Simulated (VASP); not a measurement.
# PIr2 (Fm-3m) in VASP: further runs

One crystal, PIr2, is run at these levels: LDA; tasks: relaxation of the atoms.

All numbers are computed with VASP 6.6.1; they aren't measurements. Logs are shortened: lines on timing, memory, paths and dates and some standing lists are left out, and cuts for length are marked.

## Step 1: The undisturbed crystal

Symmetry: Fm-3m, No. 225, cubic system. Conventional cell: a = 5.535 Å, b = 5.535 Å, c = 5.535 Å, α = 90.00°, β = 90.00°, γ = 90.00°. P (site symmetry m-3m) is surrounded by 8 Ir at 2.40 Å. Around Ir (site symmetry -43m) lie 4 P at 2.40 Å.

## Step 2: Relaxation of the atoms, LDA (a relaxed cell with its volume scaled by 0.96)

INCAR

```
SYSTEM = PIr2
  PREC = Accurate
  ENCUT = 600
  EDIFF = 1E-7
  ISMEAR = 1
  SIGMA = 0.1
  LREAL = .False.
  LASPH = .True.
  NELM = 80
  ALGO = Normal
  ISIF = 2
  LWAVE = .False.
  LCHARG = .False.
  GGA = CA
  IBRION = 2
  NSW = 40
  EDIFFG = -0.01
```

KPOINTS

```
Automatic mesh
0
Gamma
  12 12 12
  0 0 0
```

POSCAR

```
PIr2                                    
1.0
    0.0000000000      2.7214763948      2.7214763948
    2.7214763948      0.0000000000      2.7214763948
    2.7214763948      2.7214763948      0.0000000000
  P               Ir            
     1     2
Direct
     0.0000000000000000    0.0000000000000000    0.0000000000000000
     0.2500000000000000    0.2500000000000000    0.2500000000000000
     0.7500000000000000    0.7500000000000000    0.7500000000000000
```

Potentials or basis: VASP PAW LDA potentials, release 64 (P, Ir).

Run with:

```console
$ cat potpaw_LDA.64/P/POTCAR potpaw_LDA.64/Ir/POTCAR > POTCAR
$ mpirun -np 1 vasp_std > vasp.out
```

OUTCAR:

```text
SYSTEM = PIr2
   PREC = Accurate
   ENCUT = 600
   EDIFF = 1E-7
   ISMEAR = 1
   LREAL = .False.
   LASPH = .True.
   NELM = 80
   ISIF = 2
   GGA = CA
   IBRION = 2
   NSW = 40
   EDIFFG = -0.01

 ion  position               nearest neighbor table
   1  0.000  0.000  0.000-   3 2.36   3 2.36   3 2.36   2 2.36   3 2.36   2 2.36   2 2.36   2 2.36

   2  0.250  0.250  0.250-   1 2.36   1 2.36   1 2.36   1 2.36   3 2.72   3 2.72   3 2.72   3 2.72
                             3 2.72   3 2.72
   3  0.750  0.750  0.750-   1 2.36   1 2.36   1 2.36   1 2.36   2 2.72   2 2.72   2 2.72   2 2.72
                             2 2.72   2 2.72

  LATTYP: Found a face centered cubic cell.
 ALAT       =     5.4429527896

  Lattice vectors:

 A1 = (   0.0000000000,   2.7214763948,   2.7214763948)
 A2 = (   2.7214763948,   0.0000000000,   2.7214763948)
 A3 = (   2.7214763948,   2.7214763948,   0.0000000000)

Analysis of symmetry for initial positions (statically):
=====================================================================
 Subroutine PRICEL returns:
 Original cell was already a primitive cell.

 Routine SETGRP: Setting up the symmetry group for a
 face centered cubic supercell.

 Subroutine GETGRP returns: Found 48 space group operations
 (whereof 48 operations were pure point group operations)
 out of a pool of 48 trial point group operations.

The static configuration has the point symmetry O_h .

Analysis of symmetry for dynamics (positions and initial velocities):
=====================================================================
 Subroutine PRICEL returns:
 Original cell was already a primitive cell.

 Routine SETGRP: Setting up the symmetry group for a
 face centered cubic supercell.

 Subroutine GETGRP returns: Found 48 space group operations
 (whereof 48 operations were pure point group operations)
 out of a pool of 48 trial point group operations.

The dynamic configuration has the point symmetry O_h .

 Subroutine INISYM returns: Found 48 space group operations
 (whereof 48 operations are pure point group operations),
 and found     1 'primitive' translations

----------------------------------------------------------------------------------------

                                     Primitive cell

  volume of cell :      40.3129

  direct lattice vectors                    reciprocal lattice vectors
     0.000000000  2.721476395  2.721476395    -0.183723806  0.183723806  0.183723806
     2.721476395  0.000000000  2.721476395     0.183723806 -0.183723806  0.183723806
     2.721476395  2.721476395  0.000000000     0.183723806  0.183723806 -0.183723806

  length of vectors
     3.848748827  3.848748827  3.848748827     0.318218966  0.318218966  0.318218966

  position of ions in fractional coordinates (direct lattice)
     0.000000000  0.000000000  0.000000000
     0.250000000  0.250000000  0.250000000
     0.750000000  0.750000000  0.750000000

  ion indices of the primitive-cell ions
   primitive index   ion index
                 1           1
                 2           2
                 3           3

----------------------------------------------------------------------------------------

 KPOINTS: Automatic mesh

Automatic generation of k-mesh.
 Grid dimensions read from file:
 generate k-points for:   12   12   12

 Generating k-lattice:

  Cartesian coordinates                     Fractional coordinates (reciprocal lattice)
    -0.015310317  0.015310317  0.015310317     0.083333333  0.000000000  0.000000000
     0.015310317 -0.015310317  0.015310317     0.000000000  0.083333333  0.000000000
     0.015310317  0.015310317 -0.015310317     0.000000000  0.000000000  0.083333333

  Length of vectors
     0.026518247  0.026518247  0.026518247

  Shift w.r.t. Gamma in fractional coordinates (k-lattice)
     0.000000000  0.000000000  0.000000000

 Subroutine IBZKPT returns following result:
 ===========================================

 Found     72 irreducible k-points:

 Following reciprocal coordinates:
            Coordinates               Weight
  0.000000  0.000000  0.000000      1.000000
  0.083333  0.000000  0.000000      8.000000
  0.166667  0.000000  0.000000      8.000000
  0.250000  0.000000  0.000000      8.000000
  0.333333  0.000000  0.000000      8.000000
  0.416667  0.000000  0.000000      8.000000
[... 16 lines left out ...]
  0.500000  0.166667  0.000000     24.000000
 -0.416667  0.166667  0.000000     24.000000
 [... further k-points ...]
   k-points           NKPTS =     72   k-points in BZ     NKDIM =     72   number of bands    NBANDS=     15
   number of dos      NEDOS =    301   number of ions     NIONS =      3
   total plane-waves  NPLWV =  32768
   dimension x,y,z NGX =    32 NGY =   32 NGZ =   32
   dimension x,y,z NGXF=    64 NGYF=   64 NGZF=   64
   ions per type =               1   2
   NGX,Y,Z   is equivalent  to a cutoff of  13.82, 13.82, 13.82 a.u.
   NGXF,Y,Z  is equivalent  to a cutoff of  27.64, 27.64, 27.64 a.u.
 SYSTEM =  PIr2
   PREC   = accura    normal or accurate (medium, high low for compatibility)
   ISTART =      0    job   : 0-new  1-cont  2-samecut
   ICHARG =      2    charge: 1-file 2-atom 10-const
   ISPIN  =      1    spin polarized calculation?
   LNONCOLLINEAR =      F non collinear calculations
   LSORBIT =      F    spin-orbit coupling
   LASPH  =      T    aspherical Exc in radial PAW
   ENCUT  =  600.0 eV  44.10 Ry    6.64 a.u.   7.69  7.69  7.69*2*pi/ulx,y,z
   NELM   =     80;   NELMIN=  2; NELMDL= -5     # of ELM steps
   EDIFF  = 0.1E-06   stopping-criterion for ELM
   LREAL  =      F    real-space projection
   EDIFFG = -.1E-01   stopping-criterion for IOM
   NSW    =     40    number of steps for IOM
   IBRION =      2    ionic relax: 0-MD 1-quasi-New 2-CG
   NFREE  =      1    steps in history (QN), initial steepest desc. (CG)
   ISIF   =      2    stress and relaxation
   ISYM   =      2    0-nonsym 1-usesym 2-fastsym
   POTIM  = 0.5000    time-step for ionic-motion
   TEBEG  =    0.0;   TEEND  =   0.0 temperature during run
   PSTRESS=    0.0 pullay stress
   NELECT =      23.0000    total number of electrons
   NUPDOWN=      -1.0000    fix difference up-down
   EMIN   =  10.00;   EMAX   =-10.00  energy-range for DOS
   EFERMI =   0.00;   METHOD = LEGACY
   ISMEAR =     1;   SIGMA  =   0.10  broadening in eV -4-tet -1-fermi 0-gaus
   EFERMI_NEDOS =   21; number of points for ismear=-14 and -15
   IALGO  =     38    algorithm
   IMIX   =      4    mixing-type and parameters
     AMIX     =   0.40;   BMIX     =  1.00
     AMIX_MAG =   1.60;   BMIX_MAG =  1.00
  volume/ion in A,a.u.               =      13.44        90.68
  Fermi-wavevector in a.u.,A,eV,Ry     =   1.357801  2.565872 25.084031  1.843624
  Thomas-Fermi vector in A             =   2.484689
   LORBIT       =      0    0 simple, 1 ext, 2 COOP (PROOUT), +10 PAW based schemes
   GGA     = CA    functional components
   LHFCALC =     F    Hartree Fock is set to
   AEXX    =    0.0000 exact exchange contribution
   IVDW    =     0    specifies the selected vdW correction
   LEPSILON=     F    determine dielectric tensor
   LRPA    =     F    only Hartree local field effects (RPA)
 conjugate gradient relaxation of ions
 non-spin polarized calculation
 Methfessel and Paxton  Order N= 1 SIGMA  =   0.10
  energy-cutoff  :      600.00
  volume of cell :       40.31
 maximum number of plane-waves:      1363
   NGX = 15   NGY = 15   NGZ = 15

 number of electron      23.0000001 magnetization

 Free energy of the ion-electron system (eV)
  ---------------------------------------------------
  ext. energy  EPLUGINS =         0.00000000
  ---------------------------------------------------
  free energy    TOTEN  =       -27.96424838 eV

  energy without entropy =      -27.96425785  energy(sigma->0) =      -27.96425153

 E-fermi :  10.7053     XC(G=0): -13.3989

 val. band max:       10.6633955091   @ k =   0.1667   0.0833   0.0000
 cond. band min:      10.7525479296   @ k =   0.4167   0.1667   0.0833
 fundamental gap:      0.0891524206
 Fermi energy:        10.7053460941

 k-point     1 :       0.0000    0.0000    0.0000
  band No.  band energies     occupation
      1      -4.2457      2.00000
      2       2.6031      2.00000
      3       2.6031      2.00000
      4       2.6031      2.00000
      5       4.2481      2.00000
      6       4.2481      2.00000
      7      10.1108      2.00000
      8      10.1108      2.00000
      9      10.1108      2.00000
     10      11.2103     -0.00000
     11      12.4524     -0.00000
     12      12.4524     -0.00000
     13      15.3522      0.00000
     14      15.3522      0.00000
     15      15.3522      0.00000

 k-point     2 :       0.0833    0.0000    0.0000
  band No.  band energies     occupation
      1      -4.1506      2.00000
      2       2.5698      2.00000
      3       2.6676      2.00000
      4       2.6676      2.00000
      5       4.3324      2.00000
      6       4.3324      2.00000
      7       9.9003      2.00000
      8       9.9788      2.00000
      9       9.9788      2.00000
     10      11.4522     -0.00000
     11      12.0371     -0.00000
     12      12.0371     -0.00000
     13      14.5765      0.00000
     14      15.2596      0.00000
     15      15.2596      0.00000
[... 365 lines left out ...]
      3       3.6556      2.00000
      4       4.1892      2.00000
      5       5.9633      2.00000
      6       6.1114      2.00000
      7       6.7554      2.00000
      8       7.4816      2.00000
      9       7.9211      2.00000
     10       8.8254      2.00000
     11       8.8940      2.00000
     12       9.0992      2.00000
     13      13.5960      0.00000
     14      14.2922      0.00000
     15      15.8499      0.00000

 k-point    24 :      -0.4167    0.1667    0.0000
  band No.  band energies     occupation
      1      -2.4160      2.00000
      2       2.6840      2.00000
      3       3.5227      2.00000
      4       4.0711      2.00000
      5       5.8900      2.00000
      6       6.6681      2.00000
      7       6.7523      2.00000
      8       7.2158      2.00000
      9       7.9187      2.00000
     10       8.4622      2.00000
     11       8.5677      2.00000
     12       9.3028      2.00000
     13      13.7206      0.00000
     14      14.2522      0.00000
     15      15.8461      0.00000

 [... further k-points ...]

------------------------ aborting loop because EDIFF is reached ----------------------------------------

  FORCE on cell =-STRESS in cart. coord.  units (eV):
  Direction    XX          YY          ZZ          XY          YZ          ZX
  --------------------------------------------------------------------------------------
  -------------------------------------------------------------------------------------
  Total        3.5857043      3.5857043      3.5857043     -0.0000000      0.0000000      0.0000000
  in kB      142.5086896    142.5086896    142.5086896     -0.0000000      0.0000000      0.0000000
  external PRESSURE =     142.5086896 kB  Pullay stress =       0.0000000 kB

 VOLUME and BASIS-vectors are now :
 -----------------------------------------------------------------------------
  energy-cutoff  :      600.00
  volume of cell :       40.31
      direct lattice vectors                 reciprocal lattice vectors
     0.000000000  2.721476395  2.721476395    -0.183723806  0.183723806  0.183723806
     2.721476395  0.000000000  2.721476395     0.183723806 -0.183723806  0.183723806
     2.721476395  2.721476395  0.000000000     0.183723806  0.183723806 -0.183723806

 POSITION                                       TOTAL-FORCE (eV/Angst)
 -----------------------------------------------------------------------------------
      0.00000      0.00000      0.00000        -0.000000     -0.000000     -0.000000
      1.36074      1.36074      1.36074         0.000000     -0.000000      0.000000
      4.08221      4.08221      4.08221        -0.000000      0.000000     -0.000000
 -----------------------------------------------------------------------------------
    total drift:                               -0.000000     -0.000000      0.000000

  FREE ENERGIE OF THE ION-ELECTRON SYSTEM (eV)
  ---------------------------------------------------
  free  energy   TOTEN  =       -27.9642483777 eV

  energy  without entropy=      -27.9642578472  energy(sigma->0) =      -27.96425153

 reached required accuracy - stopping structural energy minimisation
```

It took 18 s on 1 thread of Intel Xeon 6975P-C (Granite Rapids), shared host; peak memory 0.19 GiB.

What came out:

```yaml
Free_energy: -27.9642 eV
Pressure_after_relaxing: 14.3 GPa
Band_gap_on_the_k_mesh: none (metal or under the smearing width)
```

Final structure:
```
CELL_PARAMETERS angstrom
0.00000 2.72148 2.72148
2.72148 0.00000 2.72148
2.72148 2.72148 0.00000
ATOMIC_POSITIONS crystal
P 0.00000 0.00000 0.00000
Ir 0.25000 0.25000 0.25000
Ir 0.75000 0.75000 0.75000
```

Levels at points of the mesh, in eV from the Fermi level:
| k point | band 10 | band 11 | band 12 | band 13 | band 14 | band 15 |
| --- | --- | --- | --- | --- | --- | --- |
| (0.00, 0.00, 0.00) | 0.50 | 1.75 | 1.75 | 4.65 | 4.65 | 4.65 |
| (0.50, 0.00, 0.00) | -2.86 | -2.86 | -2.70 | 4.17 | 4.71 | 4.71 |
| (0.50, 0.50, 0.00) | -1.00 | -1.00 | -0.07 | 1.58 | 1.86 | 5.80 |

Caveat: the relaxation stopped at its first step, so nothing moved. Spin-orbit coupling is left out, which matters for the levels of Ir.

## Step 3: Relaxation of the atoms, LDA (a relaxed cell with its volume scaled by 0.98)

INCAR is that of step 2.

KPOINTS is that of step 2.

POSCAR

```
PIr2                                    
1.0
    0.0000000000      2.7402457907      2.7402457907
    2.7402457907      0.0000000000      2.7402457907
    2.7402457907      2.7402457907      0.0000000000
  P               Ir            
     1     2
Direct
     0.0000000000000000    0.0000000000000000    0.0000000000000000
     0.2500000000000000    0.2500000000000000    0.2500000000000000
     0.7500000000000000    0.7500000000000000    0.7500000000000000
```

Potentials or basis: VASP PAW LDA potentials, release 64 (P, Ir).

Run with:

```console
$ cat potpaw_LDA.64/P/POTCAR potpaw_LDA.64/Ir/POTCAR > POTCAR
$ mpirun -np 1 vasp_std > vasp.out
```

Wall time 18 s (1 thread of Intel Xeon 6975P-C (Granite Rapids), shared host); peak memory 0.19 GiB.

It converged, with:

| Quantity | Value |
| --- | --- |
| Free energy | -28.0188 eV |
| Pressure after relaxing | 6.7 GPa |
| Band gap on the k mesh | none (metal or under the smearing width) |

Final structure:
```yaml
crystal:
  lattice:
    - [0.00000, 2.74025, 2.74025]
    - [2.74025, 0.00000, 2.74025]
    - [2.74025, 2.74025, 0.00000]
  atoms:
    - { symbol: P, position: [0.00000, 0.00000, 0.00000] }
    - { symbol: Ir, position: [0.25000, 0.25000, 0.25000] }
    - { symbol: Ir, position: [0.75000, 0.75000, 0.75000] }
```

Levels at points of the mesh, in eV from the Fermi level:
```
           k point  band 10  band 11  band 12  band 13  band 14  band 15
(0.00, 0.00, 0.00)     0.46     1.68     1.68     4.54     4.54     4.54
(0.50, 0.00, 0.00)    -2.78    -2.78    -2.62     4.00     4.57     4.57
(0.50, 0.50, 0.00)    -0.95    -0.95    -0.07     1.52     1.79     5.65
```

Caveat: the relaxation stopped at its first step, so nothing moved.
